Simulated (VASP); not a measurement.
Input of a VASP 6.6.1 run:

Contents of INCAR:

```
PREC = Accurate ; ENCUT = 520
EDIFF = 1E-6 ; ISMEAR = -1
SIGMA = 0.05 ; LREAL = False
LASPH = True ; NELM = 80
ALGO = Normal ; ISIF = 2
LWAVE = False ; LCHARG = False
GGA = PS ; NBANDS = 18
```

KPOINTS

```
regular mesh
0
Gamma
  10 10 10
```

The input POSCAR:

```
ZnAg
1.0
    3.1560000000      0.0000000000      0.0000000000
    0.0000000000      3.1560000000      0.0000000000
    0.0000000000      0.0000000000      3.1560000000
Zn Ag
1 1
Direct
    0.4700000000      0.4700000000      0.4700000000
    0.0300000000      0.0300000000      0.0300000000
```

Potentials or basis: VASP PAW PBE potentials, release 64 (Zn, Ag).

The run is started by

```bash
$ cat potpaw_PBE.64/Zn/POTCAR potpaw_PBE.64/Ag/POTCAR > POTCAR
$ mpirun -np 1 vasp_std > vasp.out
```

Question: What does it give for the largest force?

Answer: 1.463 eV/Å.

Question: Predict the band gap on the k mesh.

Answer: Zero (an odd number of electrons rules out a gap without spin polarisation).

Forces on the atoms (eV/Å):
```
Zn   0.844  0.844  0.844
Ag  -0.844 -0.844 -0.844
```

Caveat: the cell differs from its parent crystal (shortest bond scaled by 0.88); the PAW data sets were made with another functional, which shifts forces and pressure a little.

Run time: the PBEsol single point behind this (2 atoms in its input) took 14 s of wall time on one MPI rank of Intel Xeon 6975P-C (Granite Rapids). The host was shared, so the time is rough.
